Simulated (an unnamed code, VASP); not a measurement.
# AgBr in two plane-wave programs

Wanted: the spread between two codes on one cell, functional and k mesh. The structure shown is the end of the unnamed-code relaxation below.

Calculated with the unnamed code; plane waves, with VASP 6.6.1 beside it; HSE06.

**1. Starting point**

It takes space group Fm-3m (No. 225, cubic). Conventional cell: a = 5.830 Å, b = 5.830 Å, c = 5.830 Å, α = 90.00°, β = 90.00°, γ = 90.00°. Nearest to Ag lie 6 Br at 2.91 Å. Br has 6 Ag at 2.91 Å nearest. Farther neighbours and most contacts between anions are not listed.

**2. The unnamed code: relaxation, HSE06**

The unnamed code runs on its default PAW (the set named soft_2) files.

This run makes the geometry at which the two programs are then compared.

The input, input.yaml:

```yaml
crystal:
  lattice:
    - [0.0, 2.921661113, 2.921661113]
    - [2.921661113, 0.0, 2.921661113]
    - [2.921661113, 2.921661113, 0.0]
  atoms:
    - { symbol: Ag, position: [0.0, 0.0, 0.0] }
    - { symbol: Br, position: [0.5, 0.5, 0.5] }
kpoints:
  mp_grid: { grid: [6, 6, 6] }
hamiltonian:
  xc: hse06
scf:
  occupations: { method: fixed }
output:
  forces: true
  stress: true
  eigenvalues: true
relax:
  adjacent_minimum: "off"
  f_tol: 0.001
  max_steps: 60
  cell: { stress_tol: 0.01 }
```

On the command line:

```console
dft run input.yaml --threads 4 --pin off --max-ram 15360MiB --backend cpu --events-out ev --progress --plain --runs-dir out
```

Numbers of over 12 decimals in the logs are rounded to 6 here.

What it wrote:

```text
Engine: dft, aarch64-unknown-linux-gnu
Pseudopotentials: kind: paw
Pseudopotential: Ag, paw, valence charge 19, recommended cutoff 420 eV (normal), Ag.paw
Pseudopotential: Br, paw, valence charge 7, recommended cutoff 420 eV (normal), Br.paw
Functional definition: HSE06
  parameter a = 0.25
  parameter omega = 0.11/bohr
  exchange = pbe_x - a*pbe_x_sr(omega) + a*exact_x_sr(omega)
  correlation = pbe_c
davidson cushion auto → on  (no smearing: the cushion is to keep the highest requested band from converging to the state above it; pin scf.eigensolver.cushion to override)
Crystal: 2 atoms, lattice volume = 49.879 Å³
Basis set: ecut = 420 eV, 941 PW (Γ), exchange–correlation on 60×60×60 points (8 copies of the dense FFT grid, shifted against one another)
Bands: 17, of which v1, the nominal top of the filled ones, is band 13 counted from 1 (12 counted from 0)
Symmetry: 48 space group operations
Space group: Fm-3m (ITA 225), of the structure as read, at distance tolerance 3.7e-5 Å
k-points: 16 of 216
Non-local potential: Ag, projectors of the file, l = 0: 3, l = 1: 2, l = 2: 2, l = 3: 1
Non-local potential: Br, projectors of the file, l = 0: 2, l = 1: 2, l = 2: 2
PAW form: soft (Blöchl's): semilocal exchange-correlation on the pseudo side does not see the compensation charge
PAW frozen core: Ag, regenerated for the run's functional, and the local potential with it (the file was generated under x = pbe(κ = 0.804, μ = 0.219515), c = pbe(β = 0.066725))
PAW frozen core: Br, regenerated for the run's functional, and the local potential with it (the file was generated under x = pbe(κ = 0.804, μ = 0.219515), c = pbe(β = 0.066725))
PAW one-centre angular grid: Ag, 590 points (default); XC on 96 Gauss nodes
PAW one-centre angular grid: Br, 110 points (default); XC on 64 Gauss nodes
Initial density: superposition of atomic densities (neutral atoms: chi_scale 0, normalization atom), corrected by the library's trained network
Initial wavefunctions: pseudopotential atomic-orbital guess
Functional: x = pbe(κ = 0.804, μ = 0.219515), c = pbe(β = 0.066725), warm-up for x = pbe(κ = 0.804, μ = 0.219515) + 0.25 (exact − pbe) at short range (hse, ω = 0.207870 Å⁻¹), c = pbe(β = 0.066725); HSE06 as pw.x's `hse` composes it (authors' and Libxc's form: `xc: wpbeh`)
SCF iter   1: F=—  HF=-10374.363024 eV  |F-HF|=—  |Δ(HF+E_count)|=         —  Δρ=1.73e-3  dr2=1.63e-3  ethr=1.77e-3  ⟨swp⟩=7.4  Hψ=1226  notcnv=0
preconditioner: auto → none  [insulator: Δε(μ)=0.667 eV  Ē_g=10.351 eV  n_scr=14 (ndim 8)  ℏωp=22.3 eV  f_vac=0.028]
iter 2 solved again at ethr=6.93e-8 eV; its pass at ethr=6.26e-6 eV (dr2=1.80e-5 eV) is discarded
SCF iter   2: F=-10374.362803 eV  HF=-10374.362788 eV  |F-HF|=1.51e-5  |Δ(HF+E_count)|=   2.36e-4  Δρ=2.57e-4  dr2=1.77e-5  ethr=6.93e-8  ⟨swp⟩=3.2  Hψ=1571  notcnv=0  defer=1
SCF 1 stopped early in 2 iterations: F = -10374.362803 eV  dr2 = 1.77e-5
  greatest PAW one-centre occupation: 1.000 electrons in one spin orbital (limit 2), on the Ag atom at site 0 (counted from 0), in its partial waves of l = 0
Initial density: handed on by an earlier stage of this run
Initial wavefunctions: those handed on with the density
Functional: x = pbe(κ = 0.804, μ = 0.219515) + 0.25 (exact − pbe) at short range (hse, ω = 0.207870 Å⁻¹), c = pbe(β = 0.066725); HSE06 as pw.x's `hse` composes it (authors' and Libxc's form: `xc: wpbeh`)
Exchange kernel: α = 0.2500, screened, ω = 0.2079 Å⁻¹, Wigner–Seitz truncation, v(0) = 1046.7491 eV·Å³, q-mesh 6×6×6, nearest image of the exchange supercell L = 24.79 Å, pair-density grid 18×18×18, without the augmentation charges, whose exchange is taken in its separable form by FFT convolution over the k-point mesh (sized by the pseudopotential files, 24×24×24 at the most), smooth part of the exact exchange by density-matrix convolution
Frozen-core exchange: fock
SCF iter   1: F=—  HF=-10379.746695 eV  |F-HF|=—  |Δ(HF+E_count)|=         —  Δρ=9.26e-3  dr2=4.33e-2  ethr=6.81e-7  ⟨swp⟩=6.2  Hψ=1357  notcnv=0
preconditioner: auto → none  [insulator: Δε(μ)=2.038 eV  Ē_g=12.287 eV  n_scr=14 (ndim 8)  ℏωp=22.3 eV  f_vac=0.028]
SCF iter   2: F=—  HF=-10379.735402 eV  |F-HF|=—  |Δ(HF+E_count)|=   1.13e-2  Δρ=3.67e-3  dr2=4.82e-3  ethr=6.81e-7  ⟨swp⟩=4.2  Hψ=1077  notcnv=0
SCF iter   3: F=—  HF=-10379.742854 eV  |F-HF|=—  |Δ(HF+E_count)|=   7.45e-3  Δρ=2.09e-3  dr2=1.73e-3  ethr=6.81e-7  ⟨swp⟩=4.1  Hψ=1044  notcnv=0
SCF iter   4: F=—  HF=-10379.742466 eV  |F-HF|=—  |Δ(HF+E_count)|=   3.88e-4  Δρ=7.70e-4  dr2=1.88e-4  ethr=6.81e-7  ⟨swp⟩=3.0  Hψ=812  notcnv=0
SCF iter   5: F=—  HF=-10379.742694 eV  |F-HF|=—  |Δ(HF+E_count)|=   2.28e-4  Δρ=3.50e-4  dr2=5.55e-5  ethr=6.37e-7  ⟨swp⟩=3.0  Hψ=694  notcnv=0
[...]
preconditioner: auto → none  [insulator: Δε(μ)=2.038 eV  Ē_g=12.231 eV  n_scr=14 (ndim 8)  ℏωp=22.4 eV  f_vac=0.031]
SCF iter   2: F=—  HF=-10379.743427 eV  |F-HF|=—  |Δ(HF+E_count)|=   8.49e-7  Δρ=6.45e-6  dr2=3.34e-8  ethr=9.64e-9  ⟨swp⟩=3.0  Hψ=764  notcnv=0
SCF iter   3: F=—  HF=-10379.743427 eV  |F-HF|=—  |Δ(HF+E_count)|=   9.90e-8  Δρ=2.96e-6  dr2=5.09e-9  ethr=7.66e-11  ⟨swp⟩=3.4  Hψ=871  notcnv=0
[...]
SCF 7 stopped early in 6 iterations: F = -10379.743427 eV  dr2 = 3.01e-12
[...]
Exchange kernel: α = 0.2500, screened, ω = 0.2079 Å⁻¹, Wigner–Seitz truncation, v(0) = 1046.7425 eV·Å³, q-mesh 6×6×6, nearest image of the exchange supercell L = 24.73 Å, pair-density grid 18×18×18, without the augmentation charges, whose exchange is taken in its separable form by FFT convolution over the k-point mesh (sized by the pseudopotential files, 24×24×24 at the most), smooth part of the exact exchange by density-matrix convolution
Frozen-core exchange: fock
iter 1 solved again at ethr=3.25e-10 eV; its pass at ethr=1.00e-1 eV (dr2=8.45e-8 eV) is discarded
SCF iter   1: F=—  HF=-10379.743214 eV  |F-HF|=—  |Δ(HF+E_count)|=         —  Δρ=2.27e-5  dr2=6.12e-8  ethr=3.25e-10  ⟨swp⟩=9.7  Hψ=1778  notcnv=0
preconditioner: auto → none  [insulator: Δε(μ)=2.878 eV  Ē_g=12.782 eV  n_scr=14 (ndim 8)  ℏωp=22.4 eV  f_vac=0.031]
SCF iter   2: F=—  HF=-10379.743214 eV  |F-HF|=—  |Δ(HF+E_count)|=   1.47e-8  Δρ=9.52e-6  dr2=1.69e-8  ethr=2.14e-10  ⟨swp⟩=3.0  Hψ=789  notcnv=0
SCF iter   3: F=—  HF=-10379.743214 eV  |F-HF|=—  |Δ(HF+E_count)|=   7.02e-9  Δρ=4.59e-6  dr2=3.97e-9  ethr=4.37e-11  ⟨swp⟩=3.0  Hψ=727  notcnv=0
SCF iter   4: F=—  HF=-10379.743214 eV  |F-HF|=—  |Δ(HF+E_count)|=   3.94e-8  Δρ=3.30e-6  dr2=4.43e-9  ethr=6.75e-12  ⟨swp⟩=5.0  Hψ=1032  notcnv=0  defer=52
iter 5 solved again at ethr=1.00e-12 eV; its pass at ethr=6.75e-12 eV (dr2=1.43e-12 eV) is discarded
SCF iter   5: F=-10379.743214 eV  HF=-10379.743214 eV  |F-HF|=2.18e-11  |Δ(HF+E_count)|=   1.53e-9  Δρ=9.72e-8  dr2=1.02e-11  ethr=1.00e-12  ⟨swp⟩=2.8  Hψ=1570  notcnv=0
SCF 9 stopped early in 5 iterations: F = -10379.743214 eV  dr2 = 1.02e-11
hybrid outer 1: dexx = +3.857e-8 eV, tail = 1.65e-10 eV
Exchange kernel: α = 0.2500, screened, ω = 0.2079 Å⁻¹, Wigner–Seitz truncation, v(0) = 1046.7425 eV·Å³, q-mesh 6×6×6, nearest image of the exchange supercell L = 24.73 Å, pair-density grid 18×18×18, without the augmentation charges, whose exchange is taken in its separable form by FFT convolution over the k-point mesh (sized by the pseudopotential files, 24×24×24 at the most), smooth part of the exact exchange by density-matrix convolution
Frozen-core exchange: fock
SCF iter   1: F=—  HF=-10379.743214 eV  |F-HF|=—  |Δ(HF+E_count)|=         —  Δρ=4.22e-7  dr2=6.72e-11  ethr=3.17e-12  ⟨swp⟩=8.8  Hψ=1021  notcnv=0
SCF iter   2: F=-10379.743214 eV  HF=-10379.743214 eV  |F-HF|=0.00e0  |Δ(HF+E_count)|=  2.18e-11  Δρ=3.55e-8  dr2=3.80e-13  ethr=1.00e-12  ⟨swp⟩=2.1  Hψ=610  notcnv=0
SCF 10 converged in 2 iterations: F = -10379.743214 eV  dr2 = 3.80e-13
  Residual-converged pass: ⟨swp⟩=4.9  Hψ=904  notcnv=0  max |occ|·‖R‖ = 9.1e-9 eV (tolerance 1.0e-8 eV)  dr2=2.86e-13  dr2_onsite=2.33e-14  max |Δocc| = 0.0e0
hybrid outer 2: dexx = +2.871e-12 eV, tail = 9.00e-13 eV, Δε = 9.85e-6 eV (about 7.33e-7 eV left of the loop's levels)
relax step   3: F+E_penalty+E_count = -10379.74321422 eV  Δ(F+E_penalty+E_count) = +2.129e-4 eV  max|allowed force component| = 4.930e-31 eV/Å  Δτ_max = 0.0000 Å  P = +0.007 GPa  Ω = 49.534 Å³  stress off target by 6.83e-3 GPa  SCF on the basis re-selected at this cell (its energy is not comparable with the rows above)  (7 SCF iters)
basis re-selected at this cell: Δ(F+E_penalty+E_count) = +2.129e-4 eV, ΔP = +0.000 GPa vs the last step (what re-selecting the basis moved, of the pressure what is left beyond the Pulay correction that the steps carried, after the strain that the cell walked since its last selection, with what the two solves' SCF thresholds leave and, on support functions, any second-order correction that the steps lacked; it is no m [...]
hybrid SCF converged: 2 outer / 7 inner (+0 warm-up), last move |dexx| = 2.87e-12 eV, tail = 9.00e-13 eV
Stability not checked: this state was not tested for a lower state beside it, because the functional holds exact exchange (a hybrid, or Hartree-Fock), whose exchange loop this test does not read (fock_operator; see scf.lower_state_search)
Free energy (F): -10379.743214 eV
Frozen-core exchange: fock
Harris-Foulkes:  -10379.743214 eV  (|F-HF|=0.00e0)
Internal energy: -10379.743214 eV  (E = F + TS)
E sigma→0 (E₀):  -10379.743214 eV
Fermi energy:    6.532579 eV
--- Per-component energies (eV) ---
  E_band       = -433.874847
  E_kinetic    = 662.098373
  E_local      = -3399.763812  (includes V_loc(G=0)·N_el)
  E_nonlocal   = 155.214138
  E_hartree    = 1488.857952
  E_xc         = -353.972751
  E_vxc        = -266.578111  (∫ρ·V_xc dr)
  E_exx        = -93.505076  (= α·E_x^exact, valence–valence)
  E_paw        = -6158.199965  (= ΣΔE_a)
  E_vpaw       = -375.551514  (= ΣTr[D̂ρ^β])
  E_aug_tail   = 0.000312  (compensation charges beyond the density's cutoff)
  E_ewald      = -2679.530323
  E_core_change = -0.942064  (= ΣΔE_core)
  E_smearing   = -0.000000  (= −TS)
  E_closure    = 0.000001  (closes the sum)
  Σ components = -10379.743214   (vs F -10379.743214, Δ=0.00e0)
--- Forces (eV/Å), atoms counted from 1 ---
  atom   1  Ag     0.00000000     0.00000000    -0.00000000
  atom   2  Br     0.00000000    -0.00000000     0.00000000
  max |Σ_I F_I| component: 3.16e-30 eV/Å
--- Stress (GPa, compression-positive) ---
        0.006831      -0.000000      -0.000000
       -0.000000       0.006831      -0.000000
       -0.000000      -0.000000       0.006831
  P = ⅓ Tr σ = 0.0068 GPa (0.068 kbar)
--- Band table (eV; the first three rows and the last of 16) ---
  k-point 0: bands = [... 9 lower, 3.3780, 4.8755, 4.8755, 4.8755, 8.5714, 17.8564, 17.8564, 17.8564]
  k-point 1: bands = [... 9 lower, 3.4400, 4.2351, 5.4152, 5.4152, 9.8088, 16.0042, 17.1577, 17.1577]
  k-point 2: bands = [... 9 lower, 3.5741, 4.0746, 6.1917, 6.1917, 11.3615, 14.6737, 15.4925, 15.4925]
  k-point 15: bands = [... 9 lower, 3.7376, 3.9254, 4.0811, 4.9036, 10.9962, 15.1240, 16.1733, 16.2246]
--- Relaxed structure (2 steps of the walk, 2 accepted, 1 SCFs on fresh bases) ---
  F+E_penalty+E_count = -10379.74321422 eV   max|allowed force component| = 4.930e-31 eV/Å   (the final SCF, on the basis selected at the relaxed cell)
  cell:  # Å, volume = 49.5343 Å³
    - [0, 2.914911, 2.914911]
    - [2.914911, 0, 2.914911]
    - [2.914911, 2.914911, 0]
  atoms:
    - { symbol: Ag, position: [0, 0, 0] }
    - { symbol: Br, position: [0.5, 0.5, 0.5] }
```

Run time: 25 s. Hardware: 4 threads of Arm Neoverse V2, shared host; peak memory 1.5 GiB.

Reading the cycles: dr2 is the Hartree energy of the density residual (eV), the measure of convergence; HF is the Harris–Foulkes estimate of the energy, which meets the free energy F at convergence.

(Continued in part 2 of 2.)

[Lines on the potential files, build, host, timing and source positions are cut from VASP's logs without a mark.]

[Logs are printed without paths, hosts, clocks, repeated set-up lines and the standing remarks that a program may print on its own settings, such as how far it seeks lower states.]

[Hosts, paths, dates, database ids (printed as entryN), source tags and the programs' standing remarks are cut or masked in the printed files.]

[VASP runs that did not converge can be left out without a line of their own.]
